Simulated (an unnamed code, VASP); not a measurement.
# Cross-check of Ni (Nickel) between VASP and the unnamed code

One calculation is typed for both programs; each brings its own data sets. How far apart do they land? The cell is taken from a series of runs on this material, whose earlier steps may have relaxed, scaled, displaced or heated it; both programs get it as it stands.

Program: the unnamed code. Level of theory: plane waves, with VASP 6.6.1 beside it; LDA. Results are calculated unless marked as measured.

### 1. Starting point

The structure is cubic, space group Fm-3m (No. 225). Conventional cell: a = 3.409 Å, b = 3.409 Å, c = 3.409 Å, α = 90.00°, β = 90.00°, γ = 90.00°. Nearest to Ni lie 12 Ni at 2.41 Å.

### 2. The unnamed code: elastic constants, LDA

The unnamed code runs on its default PAW (the set named soft_2) files.

Elastic constants are differences of stresses under small strains, so they test the stress and the mesh.

File input.yaml:

```yaml
crystal:
  lattice:
    - [0.0, 1.704305063, 1.704305063]
    - [1.704305063, 0.0, 1.704305063]
    - [1.704305063, 1.704305063, 0.0]
  atoms:
    - { symbol: Ni, position: [0.0, 0.0, 0.0], spin: 0.69 }
kpoints:
  mp_grid: { grid: [4, 4, 4] }
hamiltonian:
  xc: lda
scf:
  occupations: { method: methfessel_paxton, width: 0.25 }
output:
  forces: true
  stress: true
  eigenvalues: true
  populations: true
magnetization:
  spin_polarized: true
elastic:
  mode: relaxed_ion
  stencil: two_point
  amplitude: 0.01
```

The run is started by

```
> dft run input.yaml --threads 4 --pin off --max-ram 16384MiB --backend cpu --events-out ev --progress --plain --runs-dir out
```

Numbers of over 12 decimals in the logs are rounded to 6 here.

The program printed:

```text
Engine: dft, aarch64-unknown-linux-gnu
Pseudopotentials: kind: paw
Pseudopotential: Ni, paw, valence charge 18, recommended cutoff 420 eV (normal), Ni.paw
Functional definition: SPW92
  exchange = slater_x
  correlation = pw_c
Crystal: 1 atoms, lattice volume = 9.901 Å³
Basis set: ecut = 420 eV, 181 PW (Γ)
Bands: 14, of which v1, the nominal top of the filled ones, is band 9 counted from 1 (8 counted from 0)
Symmetry: 48 space group operations
Space group: Fm-3m (ITA 225), of the structure as read, at distance tolerance 2.1e-5 Å
Magnetic group: BNS 225.116 (UNI 1618), of the structure as read, at distance tolerance 2.1e-5 Å
k-points: 8 of 64
Non-local potential: Ni, projectors of the file, l = 0: 3, l = 1: 2, l = 2: 3, l = 3: 1
PAW form: soft (Blöchl's): semilocal exchange-correlation on the pseudo side does not see the compensation charge
PAW frozen core: Ni, regenerated for the run's functional, and the local potential with it (the file was generated under x = pbe(κ = 0.804, μ = 0.219515), c = pbe(β = 0.066725))
PAW one-centre angular grid: Ni, 590 points (default); XC on 64 Gauss nodes
Initial density: superposition of atomic densities (chi_scale 0.1, normalization cell)
Starting moments: Σ|m| = 0.69 μB on 1 of 1 site
Initial wavefunctions: pseudopotential atomic-orbital guess
Functional: x = slater, c = lda
SCF 1 converged in 12 iterations: F = -5773.474849 eV  dr2 = 4.53e-10
  greatest PAW one-centre occupation: 1.002 electrons in one spin orbital (limit 2), on the Ni atom at site 0 (counted from 0), in its partial waves of l = 1
Initial density: read from a saved state, or passed on in memory by an earlier SCF of this step, an earlier step, the calling program or the single point that the run made first
Stability of the state it starts from, as read at its close in the collinear treatment: not read, because cold or Methfessel-Paxton smearing, or corrected tetrahedra, fill the levels in a way that the test cannot read (fill_not_monotonic); its run was given moments
Starting moments: Σ|m| = 0.69 μB on 1 of 1 site; this step starts from the density that it was given
iter 1 solved again at ethr=3.79e-8 eV; its pass at ethr=3.10e-3 eV (dr2=6.81e-6 eV) is discarded
SCF iter   1: F=—  HF=-5773.474844 eV  |F-HF|=—  |Δ(HF+E_count)|=         —  Δρ=5.99e-6 (↑3.35e-6 ↓5.99e-6)  dr2=3.46e-10  dr2_m=1.90e-9  M=0.599 μB ∫|m|=0.671 μB  β_m=0.30  ethr=3.79e-8  ⟨swp⟩=3.0  Hψ=1727  notcnv=0
eigensolver tolerance schedule: the retry pair's looser diagonalisation over-reported the residual by 19714.46 of it (diagonalisation noise at 0.32 of the residual, at the tolerance the schedule requests for it); recorded, not acted on — ethr = c·dr2/N_el stays at c = 1.0e-1
preconditioner: auto → none  [insulator: Δε(μ)=0.439 eV  Ē_g=17.798 eV  σ=0.250 eV  W_gap=0.52  n_scr=0 (ndim 8)  ℏωp=37.3 eV  f_vac=0.000  D(μ)=1.53/eV (n_scr^D=26)  ε∞_Penn≈5.4]
SCF iter   2: F=—  HF=-5773.474849 eV  |F-HF|=—  |Δ(HF+E_count)|=   5.68e-6  S|Δr|=    0.00e0  Δρ=3.86e-6 (↑3.86e-6 ↓3.49e-6)  dr2=4.97e-11  dr2_m=1.18e-9  M=0.599 μB ∫|m|=0.671 μB  β_m=0.57  ethr=1.92e-12  ⟨swp⟩=3.2  Hψ=472  notcnv=0
SCF iter   3: F=—  HF=-5773.474849 eV  |F-HF|=—  |Δ(HF+E_count)|=  8.28e-10  S|Δr|=    0.00e0  Δρ=3.72e-6 (↑4.81e-7 ↓3.72e-6)  dr2=7.40e-10  dr2_m=3.03e-10  M=0.599 μB ∫|m|=0.671 μB  β_m=0.57  ethr=2.76e-13 (applied; sched 1.00e-12)  ⟨swp⟩=2.2  Hψ=383  notcnv=0
SCF iter   4: F=—  HF=-5773.474849 eV  |F-HF|=—  |Δ(HF+E_count)|=  4.82e-11  S|Δr|=    0.00e0  Δρ=4.46e-7 (↑4.46e-7 ↓2.77e-7)  dr2=7.02e-12  dr2_m=8.44e-12  M=0.599 μB ∫|m|=0.671 μB  β_m=0.66  ethr=1.00e-12  ⟨swp⟩=2.1  Hψ=344  notcnv=0
SCF iter   5: F=—  HF=-5773.474849 eV  |F-HF|=—  |Δ(HF+E_count)|=  9.09e-13  S|Δr|=    0.00e0  Δρ=9.84e-8 (↑9.84e-8 ↓9.83e-8)  dr2=1.49e-13  dr2_m=7.41e-13  M=0.599 μB ∫|m|=0.671 μB  β_m=0.67  ethr=3.90e-14 (applied; sched 1.00e-12)  ⟨swp⟩=2.2  Hψ=301  notcnv=0
SCF iter   6: F=-5773.474849 eV  HF=-5773.474849 eV  |F-HF|=9.09e-13  |Δ(HF+E_count)|=  9.09e-13  S|Δr|=    0.00e0  Δρ=2.51e-8 (↑2.51e-8 ↓1.24e-8)  dr2=5.71e-14  dr2_m=1.08e-14  M=0.599 μB ∫|m|=0.671 μB  ethr=1.00e-12  ⟨swp⟩=3.9  Hψ=682  notcnv=0
SCF 2 converged in 6 iterations: F = -5773.474849 eV  dr2 = 5.71e-14
Crystal: 1 atoms, lattice volume = 9.802 Å³
Symmetry: 16 space group operations
k-points: 13 of 64
Initial density: handed on by an earlier stage of this run
Initial wavefunctions: those handed on with the density
iter 1 solved again at ethr=1.15e-6 eV; its pass at ethr=3.10e-3 eV (dr2=2.07e-4 eV) is discarded
SCF iter   1: F=—  HF=-5773.473723 eV  |F-HF|=—  |Δ(HF+E_count)|=         —  Δρ=1.30e-3 (↑8.75e-4 ↓1.30e-3)  dr2=2.10e-4  dr2_m=9.81e-6  M=0.599 μB ∫|m|=0.670 μB  β_m=0.30  ethr=1.15e-6  ⟨swp⟩=2.3  Hψ=2359  notcnv=0  defer=1
[...]
SCF iter   8: F=-5773.473685 eV  HF=-5773.473685 eV  |F-HF|=9.09e-13  |Δ(HF+E_count)|=    0.00e0  S|Δr|=    0.00e0  Δρ=5.48e-9 (↑5.06e-9 ↓5.48e-9)  dr2=2.61e-16  dr2_m=2.34e-15  M=0.599 μB ∫|m|=0.672 μB  ethr=1.00e-12  ⟨swp⟩=4.1  Hψ=1092  notcnv=0
SCF 4 converged in 8 iterations: F = -5773.473685 eV  dr2 = 2.61e-16
Symmetry: 8 space group operations
k-points: 18 of 64
[...]
SCF iter   3: F=—  HF=-5773.474363 eV  |F-HF|=—  |Δ(HF+E_count)|=   1.85e-6  S|Δr|=    0.00e0  Δρ=2.95e-5 (↑2.71e-5 ↓2.95e-5)  dr2=1.61e-7  dr2_m=6.02e-10  M=0.599 μB ∫|m|=0.671 μB  β_m=0.45  ethr=6.27e-10  ⟨swp⟩=2.5  Hψ=772  notcnv=0  defer=5
SCF iter   4: F=—  HF=-5773.474363 eV  |F-HF|=—  |Δ(HF+E_count)|=   3.99e-8  S|Δr|=    0.00e0  Δρ=3.14e-6 (↑3.14e-6 ↓2.59e-6)  dr2=2.05e-10  dr2_m=2.38e-10  M=0.599 μB ∫|m|=0.671 μB  β_m=0.69  ethr=6.27e-10  ⟨swp⟩=2.1  Hψ=669  notcnv=0  defer=5
SCF iter   5: F=—  HF=-5773.474363 eV  |F-HF|=—  |Δ(HF+E_count)|=  8.46e-10  S|Δr|=    0.00e0  Δρ=1.41e-6 (↑1.41e-6 ↓1.08e-6)  dr2=7.03e-11  dr2_m=4.38e-11  M=0.599 μB ∫|m|=0.671 μB  β_m=0.85  ethr=1.14e-12  ⟨swp⟩=2.1  Hψ=790  notcnv=0  defer=5
SCF iter   6: F=—  HF=-5773.474363 eV  |F-HF|=—  |Δ(HF+E_count)|=  1.39e-10  S|Δr|=    0.00e0  Δρ=2.51e-7 (↑1.65e-7 ↓2.51e-7)  dr2=3.05e-12  dr2_m=7.03e-13  M=0.599 μB ∫|m|=0.671 μB  β_m=0.85  ethr=3.90e-13 (applied; sched 1.00e-12)  ⟨swp⟩=2.1  Hψ=635  notcnv=0  defer=8
SCF iter   7: F=-5773.474363 eV  HF=-5773.474363 eV  |F-HF|=9.09e-13  |Δ(HF+E_count)|=  2.73e-12  S|Δr|=    0.00e0  Δρ=3.77e-8 (↑2.55e-8 ↓3.77e-8)  dr2=1.86e-14  dr2_m=5.03e-14  M=0.599 μB ∫|m|=0.671 μB  ethr=1.00e-12  ⟨swp⟩=3.6  Hψ=1975  notcnv=0
SCF 6 converged in 7 iterations: F = -5773.474363 eV  dr2 = 1.86e-14
SCF converged after 6 iterations
Stability not checked: this state was not tested for a lower state beside it, because cold or Methfessel-Paxton smearing, or corrected tetrahedra, fill the levels in a way that the test cannot read (fill_not_monotonic; see scf.lower_state_search)
Magnetization: 0.5990 μB (9.2995 up, 8.7005 down)
Absolute magnetization: 0.6723 μB (∫|ρ↑−ρ↓|, with the PAW one-centre terms)
Spin contamination: 0.0027 ħ² per cell (⟨S²⟩ above its minimum at these occupations)
Per-site moments (μB) at R_I (Å): [(0.630278, 0.994229)]
Free energy (F): -5773.474849 eV
Harris-Foulkes:  -5773.474849 eV  (|F-HF|=9.09e-13)
Internal energy: -5773.466533 eV  (E = F + TS)
E sigma→0 (E₀):  -5773.472770 eV
Entropy (-TS):   -0.008316 eV (-8.316 meV/atom)
Fermi energy:    20.062335 eV
--- Per-component energies (eV) ---
  E_band       = -252.463984
  E_kinetic    = 284.727726
  E_local      = -3280.956321  (includes V_loc(G=0)·N_el)
  E_nonlocal   = 637.272599
  E_hartree    = 1370.235449
  E_xc         = -85.615144
  E_vxc        = -110.850361  (∫ρ·V_xc dr)
  E_paw        = -1561.834231  (= ΣΔE_a)
  E_vpaw       = -523.129183  (= ΣTr[D̂ρ^β])
  E_aug_tail   = 0.000641  (compensation charges beyond the density's cutoff)
  E_ewald      = -3137.731372
  E_core_change = 0.434120  (= ΣΔE_core)
  E_smearing   = -0.008316  (= −TS)
  E_closure    = -0.000000  (closes the sum)
  Σ components = -5773.474849   (vs F -5773.474849, Δ=0.00e0)
--- Forces (eV/Å), atoms counted from 1 ---
  atom   1  Ni    -0.00000000     0.00000000     0.00000000
  max |Σ_I F_I| component: 7.60e-32 eV/Å
--- Stress (GPa, compression-positive) ---
       -0.029548       0.000000       0.000000
        0.000000      -0.029548       0.000000
        0.000000       0.000000      -0.029548
  P = ⅓ Tr σ = -0.0295 GPa (-0.295 kbar)
--- Band table (eV; the first three rows and the last of 16) ---
  k-point 0 ↑: bands = [... 5 lower, 17.2647, 17.2647, 17.2647, 18.5989, 18.5989, 44.2955, 48.8902, 48.8902, ... 1 higher]
  k-point 1 ↑: bands = [... 5 lower, 16.8806, 17.5178, 17.5178, 18.6868, 18.6868, 35.2826, 44.5353, 46.7579, ... 1 higher]
  k-point 2 ↑: bands = [... 5 lower, 17.2560, 17.2560, 19.3998, 19.3998, 19.4351, 26.2711, 42.8234, 46.1147, ... 1 higher]
  k-point 7 ↓: bands = [... 5 lower, 17.0414, 17.0414, 19.0871, 20.3310, 28.4192, 28.4192, 30.8282, 32.1168, ... 1 higher]
--- Elastic constants: 2 strain directions × 2 members + reference (group order 48) ---
  dense FFT box of the reference and of every strained cell: 18×18×18
  strains applied: 11, 23; error gains: componentwise 1.00 (the most a stress slope's error grows in a printed constant), spectral 1.73 (1 for all six strains in a standard setting)
  C = ∂σ_k/∂η_j (tension-positive GPa; Voigt order 11 22 33 23 13 12):
       383.319    210.520    210.520     -0.000     -0.000      0.000
       210.520    383.319    210.520      0.000      0.000     -0.000
       210.520    210.520    383.319     -0.000      0.000      0.000
        -0.000      0.000      0.000    158.505     -0.000      0.000
         0.000     -0.000     -0.000      0.000    158.505     -0.000
         0.000      0.000     -0.000     -0.000     -0.000    158.505
  reference stress σ⁰ (GPa):      0.030      0.030      0.030     -0.000     -0.000     -0.000
  C* (energy form; C + prestress term) asymmetry max|C*_kj − C*_jk| = 2.842e-14 GPa — a small one proves nothing (zero by symmetry where the batch's group is 432, −43m or m−3m); a large one is finite-difference/SCF noise where every solve meets its electron count
  moduli (Voigt/Reuss/Hill, GPa): K = 268.12/268.12/268.12   G = 129.66/118.84/124.25   E = 322.87   ν = 0.299
  mechanically stable: yes (min eigenvalue of sym C = 158.51 GPa)
  strain η (Voigt 11):  stress-route row diagonal C_11 = 383.32 GPa, energy-path curvature d²(F+E_count+ΔE)/dδ²/Ω₀ = 383.60 GPa
         δ    σ_11 (GPa)             F (eV)   n_scf  n_hpsi   n_pw
    -1.000e-2      -3.8883       -5773.4736741       9    7325    200   relax 0 steps, max|allowed force component| 0.00e0 eV/Å
     1.000e-2       3.7781       -5773.4736852       8    6559    202   relax 0 steps, max|allowed force component| 0.00e0 eV/Å
  strain η (Voigt 23):  stress-route row diagonal C_44 = 158.51 GPa, energy-path curvature d²(F+E_count+ΔE)/dδ²/Ω₀ = 158.32 GPa
         δ    σ_23 (GPa)             F (eV)   n_scf  n_hpsi   n_pw
    -1.000e-2      -1.5851       -5773.4743625       9   10385    200   relax 0 steps, max|allowed force component| 0.00e0 eV/Å
     1.000e-2       1.5851       -5773.4743625       7    9005    200   relax 0 steps, max|allowed force component| 0.00e0 eV/Å
--- Löwdin populations: 1 site ---
  site symbol       q [e]    m [muB]
     0     Ni     17.7339     0.6158
  spilling = 0.014786 (of n_electrons = 18.000000)
```

Run time: 1.3 s. Hardware: 4 threads of Arm Neoverse V2, shared host; peak memory 0.26 GiB.

(Part 1 of 2 ends here.)

[Lines on the potential files, build, host, timing and source positions are cut from VASP's logs without a mark.]

[Logs are printed without paths, hosts, clocks, repeated set-up lines and the standing remarks that a program may print on its own settings, such as how far it seeks lower states.]

[Hosts, paths, dates, database ids (printed as entryN), source tags and the programs' standing remarks are cut or masked in the printed files.]

[VASP runs that did not converge can be left out without a line of their own.]
